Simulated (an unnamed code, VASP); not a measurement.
## LiH: VASP beside the unnamed code

One calculation is typed for both programs; each brings its own data sets. How far apart do they land? The cell is taken from a series of runs on this material, whose earlier steps may have relaxed, scaled, displaced or heated it; both programs get it as it stands.

Method: plane waves, with VASP 6.6.1 beside it; PBE, in the unnamed code.

**1. Set-up**

It takes space group Fm-3m (No. 225, cubic). The conventional cell has a = 4.074 Å, b = 4.074 Å, c = 4.074 Å, α = 90.00°, β = 90.00°, γ = 90.00°. Nearest to Li lie 6 H at 2.04 Å. Nearest to H lie 6 Li at 2.04 Å. Farther neighbours are not listed.

**2. The unnamed code: relaxation of cell and atoms, PBE**

The unnamed code runs on its default PAW (the set named soft_2) files.

The relaxed volume is the usual yardstick between codes: in a stiff, nearly cubic crystal its relative difference is about their pressure difference at one cell divided by the bulk modulus.

Input file input.yaml:

```yaml
crystal:
  lattice:
    - [-2.03675, 0.0, 2.03675]
    - [0.0, 2.03675, 2.03675]
    - [-2.03675, 2.03675, 0.0]
  atoms:
    - { symbol: Li, position: [0.0, 0.0, 0.0] }
    - { symbol: H, position: [0.5, 0.5, 0.5] }
kpoints:
  mp_grid: { grid: [8, 8, 8] }
hamiltonian:
  xc: pbe
scf:
  occupations: { method: gaussian, width: 0.02 }
output:
  forces: true
  stress: true
  eigenvalues: true
  write_density: true
  write_potential: true
  elf: true
  volumetric_format: npy
relax:
  adjacent_minimum: "off"
  f_tol: 0.005
  max_steps: 80
  cell: { stress_tol: 0.05 }
```

Run with:

```bash
$ dft run input.yaml --threads 4 --pin off --max-ram 9216MiB --backend cpu --events-out ev --progress --plain --runs-dir out
```

Numbers of over 12 decimals in the logs are rounded to 6 here.

Log:

```text
Engine: dft, x86_64-unknown-linux-gnu
Pseudopotentials: kind: paw
Pseudopotential: Li, paw, valence charge 3, recommended cutoff 420 eV (normal), Li.paw
Pseudopotential: H, paw, valence charge 1, recommended cutoff 420 eV (normal), H.paw
Functional definition: PBE
  parameter kappa = 0.804
  parameter beta = 0.066725
  exchange = pbe_x(kappa = kappa, mu = beta*pi^2/3)
  correlation = pbe_c(beta = beta)
Crystal: 2 atoms, lattice volume = 16.898 Å³
Basis set: ecut = 420 eV, 331 PW (Γ), exchange–correlation on 40×40×40 points (8 copies of the dense FFT grid, shifted against one another)
Bands: 6, of which v1, the nominal top of the filled ones, is band 2 counted from 1 (1 counted from 0)
Symmetry: 48 space group operations
Space group: Fm-3m (ITA 225), of the structure as read, at distance tolerance 2.6e-5 Å
k-points: 29 of 512
Non-local potential: Li, projectors of the file, l = 0: 3, l = 1: 2, l = 2: 1
Non-local potential: H, projectors of the file, l = 0: 2, l = 1: 1
PAW form: soft (Blöchl's): semilocal exchange-correlation on the pseudo side does not see the compensation charge
PAW one-centre angular grid: Li, 110 points (default); XC on 64 Gauss nodes
PAW one-centre angular grid: H, 110 points (default); XC on 64 Gauss nodes
Initial density: superposition of atomic densities (neutral atoms: chi_scale 0, normalization atom), corrected by the library's trained network
Initial wavefunctions: pseudopotential atomic-orbital guess
Functional: x = pbe(κ = 0.804, μ = 0.219515), c = pbe(β = 0.066725)
SCF iter   1: F=—  HF=-221.387307 eV  |F-HF|=—  |Δ(HF+E_count)|=         —  Δρ=9.08e-4  dr2=6.82e-5  ethr=1.77e-3  ⟨swp⟩=5.2  Hψ=1422  notcnv=0
preconditioner: auto → none  [insulator: Δε(μ)=3.006 eV  Ē_g=13.715 eV  σ=0.020 eV  W_gap=1.00  n_scr=0 (ndim 8)  ℏωp=12.8 eV  f_vac=0.000  D(μ)=0.00/eV (n_scr^D=0)  ε∞_Penn≈1.9]
SCF iter   2: F=—  HF=-221.387333 eV  |F-HF|=—  |Δ(HF+E_count)|=   2.57e-5  Δρ=3.86e-4  dr2=1.10e-5  ethr=1.71e-6  ⟨swp⟩=1.8  Hψ=428  notcnv=0
SCF iter   3: F=—  HF=-221.387350 eV  |F-HF|=—  |Δ(HF+E_count)|=   1.67e-5  Δρ=5.72e-5  dr2=3.70e-7  ethr=2.74e-7  ⟨swp⟩=2.0  Hψ=203  notcnv=0
iter 4 did not close the SCF: its close was put off for the readings that it lacked (scf_convergence_deferred on its scf_iter line)
SCF iter   4: F=-221.387351 eV  HF=-221.387351 eV  |F-HF|=5.44e-9  |Δ(HF+E_count)|=   7.77e-7  Δρ=8.00e-6  dr2=7.29e-9  ethr=9.25e-9  ⟨swp⟩=2.0  Hψ=203  notcnv=0
iter 5 did not close the SCF: its close was put off for the readings that it lacked (scf_convergence_deferred on its scf_iter line)
SCF iter   5: F=-221.387351 eV  HF=-221.387351 eV  |F-HF|=1.29e-11  |Δ(HF+E_count)|=   3.31e-9  Δρ=1.37e-6  dr2=1.45e-10  ethr=1.82e-10  ⟨swp⟩=2.0  Hψ=224  notcnv=0
SCF iter   6: F=-221.387351 eV  HF=-221.387351 eV  |F-HF|=1.08e-12  |Δ(HF+E_count)|=  7.62e-11  Δρ=1.30e-7  dr2=3.05e-12  ethr=3.62e-12  ⟨swp⟩=2.9  Hψ=576  notcnv=0
SCF 1 converged in 6 iterations: F = -221.387351 eV  dr2 = 3.05e-12
  greatest PAW one-centre occupation: 1.000 electrons in one spin orbital (limit 2), on the Li atom at site 0 (counted from 0), in its partial waves of l = 0
relax step   1: F+E_penalty+E_count = -221.38735057 eV  Δ(F+E_penalty+E_count) = +0.000e0 eV  max|allowed force component| = 1.520e-30 eV/Å  Δτ_max = 0.0000 Å  P = -1.651 GPa  Ω = 16.898 Å³  (6 SCF iters, accepted)
[...]
relax step   2: F+E_penalty+E_count = -221.39180035 eV  Δ(F+E_penalty+E_count) = -4.450e-3 eV  max|allowed force component| = 2.475e-31 eV/Å  Δτ_max = 0.0000 Å  P = -0.418 GPa  Ω = 16.282 Å³  energy of the carried Pulay correction = +4.072e-4 eV  (4 SCF iters, dr2 threshold 2.00e-7 eV, accepted)
[...]
relax step   3: F+E_penalty+E_count = -221.39218255 eV  Δ(F+E_penalty+E_count) = -3.822e-4 eV  max|allowed force component| = 3.759e-31 eV/Å  Δτ_max = 0.0000 Å  P = +0.023 GPa  Ω = 16.083 Å³  energy of the carried Pulay correction = +5.420e-4 eV  (3 SCF iters, dr2 threshold 2.00e-7 eV, accepted)
[...]
relax step   4: F+E_penalty+E_count = -221.39166629 eV  Δ(F+E_penalty+E_count) = +5.163e-4 eV  max|allowed force component| = 3.051e-31 eV/Å  Δτ_max = 0.0000 Å  P = +0.009 GPa  Ω = 16.083 Å³  stress off target by 9.19e-3 GPa  SCF on the basis re-selected at this cell (its energy is not comparable with the rows above)  (4 SCF iters)
basis re-selected at this cell: Δ(F+E_penalty+E_count) = +5.163e-4 eV, ΔP = -0.014 GPa vs the last step (what re-selecting the basis moved, of the pressure what is left beyond the Pulay correction that the steps carried, after the strain that the cell walked since its last selection, with what the two solves' SCF thresholds leave and, on support functions, any second-order correction that the steps lacked; it is no m [...]
SCF converged after 4 iterations
Free energy (F): -221.391666 eV
Harris-Foulkes:  -221.391666 eV  (|F-HF|=1.19e-12)
Internal energy: -221.391666 eV  (E = F + TS)
E sigma→0 (E₀):  -221.391666 eV
Fermi energy:    2.234879 eV
--- Per-component energies (eV) ---
  E_band       = -90.159715
  E_kinetic    = 36.001361
  E_local      = -124.557400  (includes V_loc(G=0)·N_el)
  E_nonlocal   = -31.729122
  E_hartree    = 34.808313
  E_xc         = -20.230699
  E_vxc        = -26.118266  (∫ρ·V_xc dr)
  E_paw        = -21.551071  (= ΣΔE_a)
  E_vpaw       = -13.371740  (= ΣTr[D̂ρ^β])
  E_aug_tail   = -0.001167  (compensation charges beyond the density's cutoff)
  E_ewald      = -94.131881
  E_smearing   = -0.000000  (= −TS)
  E_closure    = 0.000000  (closes the sum)
  Σ components = -221.391666   (vs F -221.391666, Δ=0.00e0)
--- Forces (eV/Å), atoms counted from 1 ---
  atom   1  Li     0.00000000     0.00000000     0.00000000
  atom   2  H     -0.00000000    -0.00000000     0.00000000
  max |Σ_I F_I| component: 5.07e-31 eV/Å
--- Stress (GPa, compression-positive) ---
        0.009189       0.000000       0.000000
        0.000000       0.009189       0.000000
       -0.000000       0.000000       0.009189
  P = ⅓ Tr σ = 0.0092 GPa (0.092 kbar)
--- Band table (eV; the first three rows and the last of 29) ---
  k-point 0: bands = ["-43.5251", "-4.7027", "16.8476", "18.6365", "18.6365", "18.6365"]
  k-point 1: bands = ["-43.5183", "-4.4268", "14.6181", "17.3158", "18.0858", "18.0858"]
  k-point 2: bands = ["-43.5019", "-3.6354", "10.4671", "15.8203", "17.3908", "17.3908"]
  k-point 28: bands = ["-43.4642", "0.5135", "6.0155", "6.0155", "12.5369", "18.3919"]
--- Relaxed structure (3 steps of the walk, 3 accepted, 1 SCFs on fresh bases) ---
  F+E_penalty+E_count = -221.39166629 eV   max|allowed force component| = 3.051e-31 eV/Å   (the final SCF, on the basis selected at the relaxed cell)
  cell:  # Å, volume = 16.0830 Å³
    - [-2.003451, 0, 2.003451]
    - [0, 2.003451, 2.003451]
    - [-2.003451, 2.003451, 0]
  atoms:
    - { symbol: Li, position: [0, 0, 0] }
    - { symbol: H, position: [0.5, 0.5, 0.5] }
```

It took 0.86 s on 4 threads of Intel Xeon Platinum 8259CL at 2.50GHz (Skylake/Cascade Lake), shared host; peak memory 0.34 GiB.

**3. VASP: relaxation of cell and atoms, PBE**

The same cell, functional, mesh and smearing now go to VASP, with its own data sets.

Lines of VASP's logs that name or quote its potential files are left out.

Input file INCAR:

```
SYSTEM = LiH
PREC = Accurate
ENCUT = 600
EDIFF = 1E-7
ISMEAR = 0
SIGMA = 0.02
LREAL = .FALSE.
LASPH = .TRUE.
NELM = 80
ALGO = Normal
ISIF = 3
LWAVE = .FALSE.
LCHARG = .FALSE.
GGA = PE
IBRION = 2
NSW = 100
EDIFFG = -0.005
```

Input file POSCAR:

```
LiH
1.0
   -2.0367500000      0.0000000000      2.0367500000
    0.0000000000      2.0367500000      2.0367500000
   -2.0367500000      2.0367500000      0.0000000000
Li H
1 1
Direct
    0.0000000000      0.0000000000      0.0000000000
    0.5000000000      0.5000000000      0.5000000000
```

Input file KPOINTS:

```
regular mesh
0
G
  8 8 8
  0 0 0
```

Potentials, in the order of the species: Li_sv and H (PBE family, release 64).

Run with:

```bash
$ mpirun -np 1 vasp_std > vasp.out
```

Log:

```text
[banner, memory and clock lines left out]
POSCAR found type information on POSCAR LiH
 POSCAR found :  2 types and       2 ions
 LDA part: xc-table for (Slater+PW92), standard interpolation
 POSCAR, INCAR and KPOINTS ok, starting setup
 FFT: planning ... GRIDC
 FFT: planning ... GRID_SOFT
 FFT: planning ... GRID
 WAVECAR not read
 entering main loop
N       E                     dE             d eps       ncg     rms          rms(c)
DAV:   1    -0.135820259134E+01   -0.13582E+01   -0.15977E+03   366   0.682E+02
DAV:   2    -0.627200983459E+01   -0.49138E+01   -0.48672E+01   522   0.676E+01
DAV:   3    -0.636219281297E+01   -0.90183E-01   -0.90183E-01   396   0.890E+00
DAV:   4    -0.636352979843E+01   -0.13370E-02   -0.13370E-02   504   0.860E-01
DAV:   5    -0.636353777769E+01   -0.79793E-05   -0.79793E-05   408   0.544E-02    0.285E+00
DAV:   6    -0.618080397029E+01    0.18273E+00   -0.15954E-01   390   0.181E+00    0.143E+00
DAV:   7    -0.612087709346E+01    0.59927E-01   -0.20821E-01   450   0.231E+00    0.223E-01
DAV:   8    -0.612280244696E+01   -0.19254E-02   -0.51190E-03   426   0.628E-01    0.444E-02
DAV:   9    -0.612275184120E+01    0.50606E-04   -0.22598E-04   498   0.916E-02    0.858E-03
DAV:  10    -0.612274739860E+01    0.44426E-05   -0.57842E-06   396   0.239E-02    0.340E-03
DAV:  11    -0.612274694543E+01    0.45317E-06   -0.63375E-07   522   0.496E-03    0.603E-04
DAV:  12    -0.612274615615E+01    0.78928E-06   -0.18348E-08   198   0.160E-03    0.436E-04
DAV:  13    -0.612274638798E+01   -0.23182E-06   -0.10259E-08   210   0.729E-04    0.315E-05
DAV:  14    -0.612274643126E+01   -0.43286E-07   -0.10332E-09   180   0.280E-04
   1 F= -.61227464E+01 E0= -.61227464E+01  d E =-.612275E+01
       N       E                     dE             d eps       ncg     rms          rms(c)
DAV:   1    -0.612571400441E+01   -0.29676E-02   -0.17269E-02   474   0.129E+00    0.265E-01
DAV:   2    -0.612540652071E+01    0.30748E-03   -0.74250E-04   396   0.271E-01    0.161E-01
DAV:   3    -0.612516599418E+01    0.24053E-03   -0.38420E-04   654   0.132E-01    0.180E-02
DAV:   4    -0.612516109106E+01    0.49031E-05   -0.47878E-06   402   0.302E-02    0.648E-03
DAV:   5    -0.612516837916E+01   -0.72881E-05   -0.35706E-06   540   0.147E-02    0.125E-03
DAV:   6    -0.612516820017E+01    0.17899E-06   -0.87149E-08   228   0.354E-03    0.481E-04
DAV:   7    -0.612516793059E+01    0.26958E-06   -0.19894E-08   174   0.151E-03    0.194E-04
DAV:   8    -0.612516809791E+01   -0.16732E-06   -0.99277E-09   174   0.114E-03    0.255E-05
DAV:   9    -0.612516803701E+01    0.60898E-07   -0.99721E-10   174   0.405E-04
   2 F= -.61251680E+01 E0= -.61251680E+01  d E =-.242161E-02
       N       E                     dE             d eps       ncg     rms          rms(c)
DAV:   1    -0.613292413977E+01   -0.77560E-02   -0.15967E-01   438   0.407E+00    0.796E-01
DAV:   2    -0.613022876906E+01    0.26954E-02   -0.10053E-02   372   0.101E+00    0.493E-01
DAV:   3    -0.612831415104E+01    0.19146E-02   -0.36721E-03   642   0.418E-01    0.719E-02
DAV:   4    -0.612827620408E+01    0.37947E-04   -0.61446E-05   432   0.106E-01    0.234E-02
DAV:   5    -0.612829481626E+01   -0.18612E-04   -0.38678E-05   600   0.502E-02    0.308E-03
DAV:   6    -0.612829626735E+01   -0.14511E-05   -0.67217E-07   366   0.102E-02    0.102E-03
DAV:   7    -0.612829628767E+01   -0.20323E-07   -0.14756E-07   456   0.314E-03
   3 F= -.61282963E+01 E0= -.61282963E+01  d E =-.554986E-02
[... lines that VASP prints between these steps are left out, but for these:]
 ZBRENT: can't locate minimum, use default step
 reached required accuracy - stopping structural energy minimisation
```

Parts of OUTCAR (step 3):

```text
 ion  position               nearest neighbor table
   1  0.000  0.000  0.000-
   2  0.500  0.500  0.500-

----------------------------------------------------------------------------------------

  volume of cell :      16.8983

  direct lattice vectors                    reciprocal lattice vectors
    -2.036750000  0.000000000  2.036750000    -0.245489137 -0.245489137  0.245489137
     0.000000000  2.036750000  2.036750000     0.245489137  0.245489137  0.245489137
    -2.036750000  2.036750000  0.000000000    -0.245489137  0.245489137 -0.245489137

 Following reciprocal coordinates:
            Coordinates               Weight
  0.000000  0.000000  0.000000      1.000000
  0.125000  0.000000  0.000000      8.000000
  0.250000  0.000000  0.000000      8.000000
  0.375000  0.000000  0.000000      8.000000
  0.500000  0.000000  0.000000      4.000000
  0.125000  0.125000  0.000000      6.000000
  0.250000  0.125000  0.000000     24.000000
  0.375000  0.125000  0.000000     24.000000
  0.500000  0.125000  0.000000     24.000000
 -0.375000  0.125000  0.000000     24.000000
 -0.250000  0.125000  0.000000     24.000000
 -0.125000  0.125000  0.000000     12.000000
  0.250000  0.250000  0.000000      6.000000
  0.375000  0.250000  0.000000     24.000000
  0.500000  0.250000  0.000000     24.000000
 -0.375000  0.250000  0.000000     24.000000
 -0.250000  0.250000  0.000000     12.000000
  0.375000  0.375000  0.000000      6.000000
  0.500000  0.375000  0.000000     24.000000
 -0.375000  0.375000  0.000000     12.000000
  0.500000  0.500000  0.000000      3.000000
  0.375000  0.250000  0.125000     24.000000
  0.500000  0.250000  0.125000     48.000000
 -0.375000  0.250000  0.125000     24.000000
 [... further k-points ...]
   k-points           NKPTS =     29   k-points in BZ     NKDIM =     29   number of bands    NBANDS=      6
   number of dos      NEDOS =    301   number of ions     NIONS =      2
   total plane-waves  NPLWV =  13824
[...]
number of electron       3.9999996 magnetization

 Free energy of the ion-electron system (eV)
  ---------------------------------------------------
  PAW double counting   =        85.80100806     -101.47919758
  entropy T*S    EENTRO =        -0.00000000
  ext. energy  EPLUGINS =         0.00000000
  ---------------------------------------------------
  free energy    TOTEN  =        -6.12829629 eV

  energy without entropy =       -6.12829629  energy(sigma->0) =       -6.12829629

 E-fermi :   0.4009

 val. band max:        0.1313644284   @ k =   0.5000   0.5000   0.0000
 cond. band min:       3.1040944971   @ k =   0.5000   0.5000   0.0000
 fundamental gap:      2.9727300688
 Fermi energy:         0.4008669972

 k-point     1 :       0.0000    0.0000    0.0000
  band No.  band energies     occupation
      1     -44.1472      2.00000
      2      -5.3349      2.00000
      3      16.3301      0.00000
      4      18.1116      0.00000
      5      18.1116      0.00000
      6      18.1116      0.00000

 k-point     2 :       0.1250    0.0000    0.0000
  band No.  band energies     occupation
      1     -44.1404      2.00000
      2      -5.0598      2.00000
      3      14.0788      0.00000
      4      16.7849      0.00000
      5      17.5551      0.00000
      6      17.5551      0.00000

 k-point     3 :       0.2500    0.0000    0.0000
  band No.  band energies     occupation
      1     -44.1236      2.00000
      2      -4.2692      2.00000
      3       9.9031      0.00000
      4      15.2822      0.00000
      5      16.8543      0.00000
      6      16.8543      0.00000

 [... further k-points ...]

------------------------ aborting loop because EDIFF is reached ----------------------------------------

  FORCE on cell =-STRESS in cart. coord.  units (eV):
  Direction    XX          YY          ZZ          XY          YZ          ZX
  --------------------------------------------------------------------------------------
  augment    17.92329    17.92329    17.92329    -0.00004     0.00004    -0.00004
  -------------------------------------------------------------------------------------
  Total        0.0028995      0.0028995      0.0028995      0.0000000      0.0000000      0.0000000
  in kB        0.2910355      0.2910355      0.2910355      0.0000000      0.0000000      0.0000000
  external PRESSURE =       0.2910355 kB  Pullay stress =       0.0000000 kB

 VOLUME and BASIS-vectors are now :
 -----------------------------------------------------------------------------
  energy-cutoff  :      600.00
  volume of cell :       15.96
      direct lattice vectors                 reciprocal lattice vectors
    -1.998412419  0.000000000  1.998412419    -0.250198605 -0.250198605  0.250198605
    -0.000000000  1.998412419  1.998412419     0.250198605  0.250198605  0.250198605
    -1.998412419  1.998412419  0.000000000    -0.250198605  0.250198605 -0.250198605

 POSITION                                       TOTAL-FORCE (eV/Angst)
 -----------------------------------------------------------------------------------
     -0.00000      0.00000      0.00000         0.000000     -0.000000      0.000000
     -1.99841      1.99841      1.99841        -0.000000      0.000000     -0.000000
 -----------------------------------------------------------------------------------
    total drift:                                0.000000      0.000000     -0.000000

  FREE ENERGIE OF THE ION-ELECTRON SYSTEM (eV)
  ---------------------------------------------------
  free  energy   TOTEN  =        -6.1282962877 eV

  energy  without entropy=       -6.1282962877  energy(sigma->0) =       -6.12829629

 reached required accuracy - stopping structural energy minimisation

[... 21 further parts left out ...]
```

**4. Side by side**

Known differences besides the potentials themselves: the cutoff is 420 eV in the unnamed code and 600 eV in VASP; the unnamed code adds a Pulay correction to the stress that steers its cell, VASP none. Total energies have different zeros and are not compared.

Both answers:

```tsv
quantity	unnamed code	VASP	difference
volume (Å³)	16.08	15.96	+0.76 %
edge a after relaxation, in the typed setting (Å)	2.833	2.826	+0.25 %
```

**5. Results**

```
difference in volume (relaxation of cell and atoms, PBE) : 0.76 %
```

What this shows: The difference in volume is 0.76 % (relaxation of cell and atoms, PBE), within the 1.2 % picked in this series as the mark of a large difference, as far as the stopping tolerances let one tell. Such differences can come from data sets, numerical settings and the points named under the comparisons, not from the functional's error against experiment.

[Lines on the potential files, build, host, timing and source positions are cut from VASP's logs without a mark.]

[Logs are printed without paths, hosts, clocks, repeated set-up lines and the standing remarks that a program may print on its own settings, such as how far it seeks lower states.]

[Hosts, paths, dates, database ids (printed as entryN), source tags and the programs' standing remarks are cut or masked in the printed files.]

[VASP runs that did not converge can be left out without a line of their own.]
